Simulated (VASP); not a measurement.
# SrCuSi (P-6m2) in VASP: further runs

SrCuSi is run at these levels: PBEsol; tasks: single point.

Everything below comes from runs of VASP 6.6.1. Logs are shortened: lines on timing, memory, paths and dates and some standing lists are left out, and cuts for length are marked.

**1. The cell of the first run**

It takes space group P-6m2 (No. 187, hexagonal). Conventional cell: a = 4.054 Å, b = 4.054 Å, c = 4.411 Å, α = 90.00°, β = 90.00°, γ = 120.00°. Within 4.2 Å of Sr (site symmetry -6m2) lie 6 Si at 3.22 Å and 6 Cu at 3.22 Å and 6 Sr at 4.05 Å. Si (site symmetry -6m2) has 3 Cu at 2.34 Å and 6 Sr at 3.22 Å within 3.3 Å. Cu (site symmetry -6m2) has 3 Si at 2.34 Å and 6 Sr at 3.22 Å within 3.3 Å.

**2. Single point, PBEsol (strain along c alone, the other axes held: -4.5 %)**

The input, INCAR:

```
SYSTEM = SrCuSi
ALGO = Fast
EDIFF = 1E-6
ENCUT = 520
GGA = PS
ISIF = 2
ISMEAR = 0
LASPH = .True.
LCHARG = .False.
LREAL = .False.
LWAVE = .False.
NBANDS = 20
NELM = 100
PREC = Accurate
SIGMA = 0.1
```

The input, KPOINTS:

```
k-points
0
Gamma
  12 12 10
  0 0 0
```

The input, POSCAR:

```
SrCuSi
1.0
    4.0535267422      0.0000000000      0.0000000000
   -2.0267633711      3.5104571336      0.0000000000
    0.0000000000      0.0000000000      4.4109248311
Sr Si Cu
1 1 1
Direct
    0.0000000000      0.0000000000      0.0000000000
    0.6666666667      0.3333333333      0.5000000000
    0.3333333333      0.6666666667      0.5000000000
```

Potentials or basis: VASP PAW PBE potentials, release 64 (Sr_sv, Si, Cu).

Run with:

```
$ cat potpaw_PBE.64/Sr_sv/POTCAR potpaw_PBE.64/Si/POTCAR potpaw_PBE.64/Cu/POTCAR > POTCAR
$ mpirun -np 1 vasp_std > vasp.out
```

OUTCAR:

```text
SYSTEM = SrCuSi
   EDIFF = 1E-6
   ENCUT = 520
   GGA = PS
   ISIF = 2
   ISMEAR = 0
   LASPH = .True.
   LREAL = .False.
   NELM = 100
   PREC = Accurate

 ion  position               nearest neighbor table
   1  0.000  0.000  0.000-   2 3.22   3 3.22   2 3.22   3 3.22   3 3.22   3 3.22   2 3.22   2 3.22
                             2 3.22   2 3.22   3 3.22   3 3.22
   2  0.667  0.333  0.500-   3 2.34   3 2.34   3 2.34   1 3.22   1 3.22   1 3.22   1 3.22   1 3.22
                             1 3.22
   3  0.333  0.667  0.500-   2 2.34   2 2.34   2 2.34   1 3.22   1 3.22   1 3.22   1 3.22   1 3.22
                             1 3.22

  LATTYP: Found a hexagonal cell.
 ALAT       =     4.0535267422
 C/A-ratio  =     1.0881696635

  Lattice vectors:

 A1 = (   4.0535267422,   0.0000000000,   0.0000000000)
 A2 = (  -2.0267633711,   3.5104571336,   0.0000000000)
 A3 = (   0.0000000000,   0.0000000000,   4.4109248311)

Analysis of symmetry for initial positions (statically):
=====================================================================
 Subroutine PRICEL returns:
 Original cell was already a primitive cell.

 Routine SETGRP: Setting up the symmetry group for a
 hexagonal supercell.

 Subroutine GETGRP returns: Found 12 space group operations
 (whereof 12 operations were pure point group operations)
 out of a pool of 24 trial point group operations.

The static configuration has the point symmetry D_3h.

Analysis of symmetry for dynamics (positions and initial velocities):
=====================================================================
 Subroutine PRICEL returns:
 Original cell was already a primitive cell.

 Routine SETGRP: Setting up the symmetry group for a
 hexagonal supercell.

 Subroutine GETGRP returns: Found 12 space group operations
 (whereof 12 operations were pure point group operations)
 out of a pool of 24 trial point group operations.

The dynamic configuration has the point symmetry D_3h.

 Subroutine INISYM returns: Found 12 space group operations
 (whereof 12 operations are pure point group operations),
 and found     1 'primitive' translations

----------------------------------------------------------------------------------------

                                     Primitive cell

  volume of cell :      62.7663

[... 80 lines left out ...]
 SYSTEM =  SrCuSi
   PREC   = accura    normal or accurate (medium, high low for compatibility)
   ISTART =      0    job   : 0-new  1-cont  2-samecut
   ICHARG =      2    charge: 1-file 2-atom 10-const
   ISPIN  =      1    spin polarized calculation?
   LNONCOLLINEAR =      F non collinear calculations
   LSORBIT =      F    spin-orbit coupling
   LASPH  =      T    aspherical Exc in radial PAW
   ENCUT  =  520.0 eV  38.22 Ry    6.18 a.u.   7.54  7.54  8.20*2*pi/ulx,y,z
   NELM   =    100;   NELMIN=  2; NELMDL= -5     # of ELM steps
   EDIFF  = 0.1E-05   stopping-criterion for ELM
   LREAL  =      F    real-space projection
   EDIFFG = 0.1E-04   stopping-criterion for IOM
   NSW    =      0    number of steps for IOM
   IBRION =     -1    ionic relax: 0-MD 1-quasi-New 2-CG
   NFREE  =      0    steps in history (QN), initial steepest desc. (CG)
   ISIF   =      2    stress and relaxation
   ISYM   =      2    0-nonsym 1-usesym 2-fastsym
   POTIM  = 0.5000    time-step for ionic-motion
   TEBEG  =    0.0;   TEEND  =   0.0 temperature during run
   PSTRESS=    0.0 pullay stress
   NELECT =      25.0000    total number of electrons
   NUPDOWN=      -1.0000    fix difference up-down
   EMIN   =  10.00;   EMAX   =-10.00  energy-range for DOS
   EFERMI =   0.00;   METHOD = LEGACY
   ISMEAR =     0;   SIGMA  =   0.10  broadening in eV -4-tet -1-fermi 0-gaus
   EFERMI_NEDOS =   21; number of points for ismear=-14 and -15
   IALGO  =     68    algorithm
   IMIX   =      4    mixing-type and parameters
     AMIX     =   0.40;   BMIX     =  1.00
     AMIX_MAG =   1.60;   BMIX_MAG =  1.00
  volume/ion in A,a.u.               =      20.92       141.19
  Fermi-wavevector in a.u.,A,eV,Ry     =   1.204516  2.276206 19.740145  1.450860
  Thomas-Fermi vector in A             =   2.340239
   LORBIT       =      0    0 simple, 1 ext, 2 COOP (PROOUT), +10 PAW based schemes
   GGA     = PS    functional components
   LHFCALC =     F    Hartree Fock is set to
   AEXX    =    0.0000 exact exchange contribution
   IVDW    =     0    specifies the selected vdW correction
   LEPSILON=     F    determine dielectric tensor
   LRPA    =     F    only Hartree local field effects (RPA)
 non-spin polarized calculation
 RMM-DIIS sequential band-by-band and
 Gauss-broadening in eV      SIGMA  =   0.10
  energy-cutoff  :      520.00
  volume of cell :       62.77
 maximum number of plane-waves:      1721
   NGX = 15   NGY = 15   NGZ = 17

 number of electron      25.0000018 magnetization

 Free energy of the ion-electron system (eV)
  ---------------------------------------------------
  ext. energy  EPLUGINS =         0.00000000
  ---------------------------------------------------
  free energy    TOTEN  =       -12.89001888 eV

  energy without entropy =      -12.87947076  energy(sigma->0) =      -12.88474482

 E-fermi :   4.5154     XC(G=0): -10.1705

 val. band max:        4.5055024446   @ k =   0.2500   0.0833   0.1000
 cond. band min:       4.5172030977   @ k =   0.2500   0.1667   0.0000
 fundamental gap:      0.0117006531
 Fermi energy:         4.5153727430

 k-point     1 :       0.0000    0.0000    0.0000
  band No.  band energies     occupation
      1     -29.9353      2.00000
      2     -12.0105      2.00000
      3     -11.9466      2.00000
      4     -11.9466      2.00000
      5      -4.3381      2.00000
      6       0.7488      2.00000
[... 541 lines left out ...]
     19      10.8763      0.00000
     20      12.4246      0.00000

 [... further k-points ...]
[... 5 lines left out ...]
  --------------------------------------------------------------------------------------
  -------------------------------------------------------------------------------------
  Total        1.0161941      1.0161941      1.6573247      0.0000000     -0.0000000      0.0000000
  in kB       25.9394575     25.9394575     42.3050118      0.0000000     -0.0000000      0.0000000
  external PRESSURE =      31.3946423 kB  Pullay stress =       0.0000000 kB

 VOLUME and BASIS-vectors are now :
 -----------------------------------------------------------------------------
  energy-cutoff  :      520.00
  volume of cell :       62.77
      direct lattice vectors                 reciprocal lattice vectors
     4.053526742  0.000000000  0.000000000     0.246698755  0.142431593  0.000000000
    -2.026763371  3.510457134  0.000000000     0.000000000  0.284863185  0.000000000
     0.000000000  0.000000000  4.410924831     0.000000000  0.000000000  0.226709826

 POSITION                                       TOTAL-FORCE (eV/Angst)
 -----------------------------------------------------------------------------------
      0.00000      0.00000      0.00000        -0.000000      0.000000      0.000000
      2.02676      1.17015      2.20546         0.000000      0.000000      0.000000
     -0.00000      2.34030      2.20546        -0.000000     -0.000000      0.000000
 -----------------------------------------------------------------------------------
    total drift:                                0.000002     -0.000001     -0.000000

  FREE ENERGIE OF THE ION-ELECTRON SYSTEM (eV)
  ---------------------------------------------------
  free  energy   TOTEN  =       -12.8900188793 eV

  energy  without entropy=      -12.8794707646  energy(sigma->0) =      -12.88474482
```

It took 3.1 min on 1 thread of Intel Xeon 6975P-C (Granite Rapids), shared host; peak memory 0.3 GiB.

What came out:

* Free energy: -12.8900 eV
* Pressure: 3.1 GPa
* Band gap on the k mesh: zero (an odd number of electrons rules out a gap without spin polarisation)

Stress tensor (GPa, compression positive):
```
2.59 0.00 0.00
0.00 2.59 0.00
0.00 0.00 4.23
```

Levels at points of the mesh, in eV from the Fermi level:
```
           k point  band 9  band 10  band 11  band 12  band 13  band 14  band 15  band 16  band 17  band 18
(0.00, 0.00, 0.00)   -3.02    -3.02    -0.16     1.08     1.08     1.15     3.43     5.35     5.35     5.40
(0.50, 0.00, 0.00)   -3.11    -3.09    -3.03    -0.02    -0.01     1.17     3.92     4.74     4.84     6.08
(0.00, 0.00, 0.50)   -3.06    -3.06    -2.83     2.13     2.13     3.26     3.26     3.62     3.62     4.42
(0.50, 0.00, 0.50)   -3.03    -3.01    -2.76    -0.77    -0.62     0.31     3.99     5.58     6.69     7.25
```

Caveat: the cell differs from its parent crystal (strain along c alone, the other axes held: -4.5 %); the cell stands under pressure; the PAW data sets were made with another functional, which shifts forces and pressure a little.

**3. Single point, PBEsol (strain along c alone, the other axes held: -3.0 %)**

The input, INCAR:

```
PREC = Accurate
ENCUT = 520
EDIFF = 1E-6
ISMEAR = 0
SIGMA = 0.1
LREAL = False
LASPH = True
NELM = 80
ALGO = Fast
ISIF = 2
LWAVE = False
LCHARG = False
GGA = PS
NBANDS = 20
```

The input, KPOINTS:

```
Automatic mesh
0
Gamma
  12 12 10
```

POSCAR, as its differences from that of step 2:

```diff
@@ -4,3 +4,3 @@
    -2.0267633711      3.5104571336      0.0000000000
-    0.0000000000      0.0000000000      4.4109248311
+    0.0000000000      0.0000000000      4.4802063730
 Sr Si Cu
```

Potentials or basis: VASP PAW PBE potentials, release 64 (Sr_sv, Si, Cu).

Run with:

```
$ cat potpaw_PBE.64/Sr_sv/POTCAR potpaw_PBE.64/Si/POTCAR potpaw_PBE.64/Cu/POTCAR > POTCAR
$ mpirun -np 1 vasp_std > vasp.out
```

OUTCAR:

```text
PREC = Accurate
   ENCUT = 520
   EDIFF = 1E-6
   ISMEAR = 0
   LREAL = False
   LASPH = True
   NELM = 80
   ISIF = 2
   GGA = PS

 ion  position               nearest neighbor table
   1  0.000  0.000  0.000-   2 3.24   3 3.24   2 3.24   3 3.24   3 3.24   3 3.24   2 3.24   2 3.24
                             2 3.24   2 3.24   3 3.24   3 3.24
   2  0.667  0.333  0.500-   3 2.34   3 2.34   3 2.34   1 3.24   1 3.24   1 3.24   1 3.24   1 3.24
                             1 3.24
   3  0.333  0.667  0.500-   2 2.34   2 2.34   2 2.34   1 3.24   1 3.24   1 3.24   1 3.24   1 3.24
                             1 3.24

  LATTYP: Found a hexagonal cell.
[... 751 lines left out ...]
  --------------------------------------------------------------------------------------
  -------------------------------------------------------------------------------------
  Total        0.6491972      0.6491972      1.1257998      0.0000000     -0.0000000      0.0000000
  in kB       16.3152030     16.3152030     28.2928698      0.0000000     -0.0000000      0.0000000
  external PRESSURE =      20.3077586 kB  Pullay stress =       0.0000000 kB

 VOLUME and BASIS-vectors are now :
 -----------------------------------------------------------------------------
  energy-cutoff  :      520.00
  volume of cell :       63.75
      direct lattice vectors                 reciprocal lattice vectors
     4.053526742  0.000000000  0.000000000     0.246698755  0.142431593  0.000000000
    -2.026763371  3.510457134  0.000000000     0.000000000  0.284863185  0.000000000
     0.000000000  0.000000000  4.480206373     0.000000000  0.000000000  0.223204004

 POSITION                                       TOTAL-FORCE (eV/Angst)
 -----------------------------------------------------------------------------------
      0.00000      0.00000      0.00000         0.000000      0.000000      0.000000
      2.02676      1.17015      2.24010        -0.000000      0.000000      0.000000
     -0.00000      2.34030      2.24010         0.000000     -0.000000      0.000000
 -----------------------------------------------------------------------------------
    total drift:                                0.000002     -0.000001     -0.000000

  FREE ENERGIE OF THE ION-ELECTRON SYSTEM (eV)
  ---------------------------------------------------
  free  energy   TOTEN  =       -12.9120796439 eV

  energy  without entropy=      -12.9015723884  energy(sigma->0) =      -12.90682602
```

OSZICAR:

```text
N       E                     dE             d eps       ncg     rms          rms(c)
DAV:   1     0.161829661610E+03    0.16183E+03   -0.11233E+04  4564   0.136E+03
DAV:   2    -0.401477267754E+01   -0.16584E+03   -0.15816E+03  4664   0.306E+02
DAV:   3    -0.151803316578E+02   -0.11166E+02   -0.10898E+02  6080   0.810E+01
[... 19 lines left out ...]
RMM:  23    -0.129121005009E+02    0.23817E-04   -0.33653E-05  6572   0.552E-02    0.217E-01
RMM:  24    -0.129120862808E+02    0.14220E-04   -0.18656E-05  5953   0.497E-02    0.772E-02
RMM:  25    -0.129120823747E+02    0.39061E-05   -0.93169E-06  5669   0.264E-02    0.403E-02
RMM:  26    -0.129120805788E+02    0.17959E-05   -0.58649E-06  5668   0.163E-02    0.237E-02
RMM:  27    -0.129120796439E+02    0.93492E-06   -0.43549E-06  5609   0.174E-02
   1 F= -.12912080E+02 E0= -.12906826E+02  d E =-.105073E-01
```

Run time: 2.2 min. Hardware: 1 thread of Intel Xeon 6975P-C (Granite Rapids), shared host; peak memory 0.3 GiB.

What came out:

```
Free energy            : -12.9121 eV
Pressure               : 2.0 GPa
Band gap on the k mesh : zero (an odd number of electrons rules out a gap without spin polarisation)
```

Stress tensor (GPa, compression positive):
```
1.63 0.00 0.00
0.00 1.63 0.00
0.00 0.00 2.83
```

Levels at points of the mesh, in eV from the Fermi level:
| k point | band 10 | band 11 | band 12 | band 13 | band 14 | band 15 | band 16 | band 17 |
| --- | --- | --- | --- | --- | --- | --- | --- | --- |
| (0.00, 0.00, 0.00) | -2.99 | -0.27 | 1.09 | 1.15 | 1.15 | 3.46 | 5.33 | 5.33 |
| (0.50, 0.00, 0.00) | -3.06 | -2.99 | -0.07 | 0.01 | 1.19 | 3.82 | 4.69 | 4.71 |
| (0.00, 0.00, 0.50) | -3.03 | -2.82 | 2.16 | 2.16 | 3.32 | 3.32 | 3.62 | 3.62 |
| (0.50, 0.00, 0.50) | -3.00 | -2.75 | -0.71 | -0.59 | 0.30 | 3.97 | 5.39 | 6.68 |

Caveat: the cell differs from its parent crystal (strain along c alone, the other axes held: -3.0 %); the PAW data sets were made with another functional, which shifts forces and pressure a little.

**4. Single point, PBEsol (strain along c alone, the other axes held: -1.5 %)**

The input, INCAR:

```
SYSTEM = SrCuSi
PREC = Accurate
ENCUT = 520
EDIFF = 1E-7
ISMEAR = 0
SIGMA = 0.1
LREAL = .FALSE.
LASPH = .TRUE.
NELM = 100
ALGO = Fast
ISIF = 2
LWAVE = .FALSE.
LCHARG = .FALSE.
GGA = PS
NBANDS = 20
```

The input, KPOINTS:

```
regular mesh
0
G
  12 12 10
  0 0 0
```

POSCAR, as its differences from that of step 3:

```diff
@@ -4,3 +4,3 @@
    -2.0267633711      3.5104571336      0.0000000000
-    0.0000000000      0.0000000000      4.4802063730
+    0.0000000000      0.0000000000      4.5494879148
 Sr Si Cu
```

Run with:

```
$ cat potpaw_PBE.64/Sr_sv/POTCAR potpaw_PBE.64/Si/POTCAR potpaw_PBE.64/Cu/POTCAR > POTCAR
$ mpirun -np 1 vasp_std > vasp.out
```

Wall time 2.3 min (1 thread of Intel Xeon 6975P-C (Granite Rapids), shared host); peak memory 0.3 GiB.

It converged, with:

* Free energy: -12.9260 eV
* Pressure: 1.1 GPa
* Band gap on the k mesh: zero (an odd number of electrons rules out a gap without spin polarisation)

Stress tensor (GPa, compression positive):
```
0.91 0.00 0.00
0.00 0.91 0.00
0.00 0.00 1.54
```

Levels at points of the mesh, in eV from the Fermi level:
```
           k point  band 10  band 11  band 12  band 13  band 14  band 15  band 16  band 17
(0.00, 0.00, 0.00)    -2.96    -0.38     1.02     1.21     1.21     3.48     5.31     5.31
(0.50, 0.00, 0.00)    -3.04    -2.97    -0.11     0.02     1.21     3.72     4.58     4.64
(0.00, 0.00, 0.50)    -3.00    -2.81     2.18     2.18     3.38     3.38     3.60     3.60
(0.50, 0.00, 0.50)    -2.99    -2.75    -0.66    -0.57     0.29     3.94     5.20     6.67
```

Caveat: the cell differs from its parent crystal (strain along c alone, the other axes held: -1.5 %); the PAW data sets were made with another functional, which shifts forces and pressure a little.

**5. Summary**

```tsv
cell	further INCAR settings	gap on the mesh (eV)	pressure (GPa)
a = 4.054, b = 4.054, c = 4.411 Å, angles 90.0, 90.0, 120.0°, 3 atoms	ALGO = Fast; EDIFF = 1e-06; NBANDS = 20	none	3.1
a = 4.054, b = 4.054, c = 4.480 Å, angles 90.0, 90.0, 120.0°, 3 atoms	ALGO = Fast; EDIFF = 1e-06; NBANDS = 20	none	2.0
a = 4.054, b = 4.054, c = 4.549 Å, angles 90.0, 90.0, 120.0°, 3 atoms	ALGO = Fast; EDIFF = 1e-07; NBANDS = 20	none	1.1
```

Alike in all rows: task single point; level PBEsol; potentials or basis VASP PAW PBE potentials, release 64 (Sr_sv, Si, Cu); no spin polarisation; k mesh 12 × 12 × 10; cutoff (eV) 520; smearing gaussian 0.1 eV.

Caveats: the PAW data sets were made with another functional, which shifts forces and pressure a little; the cell stands under pressure (at least some runs).

Absolute energies hang on the potentials; compare differences alone.
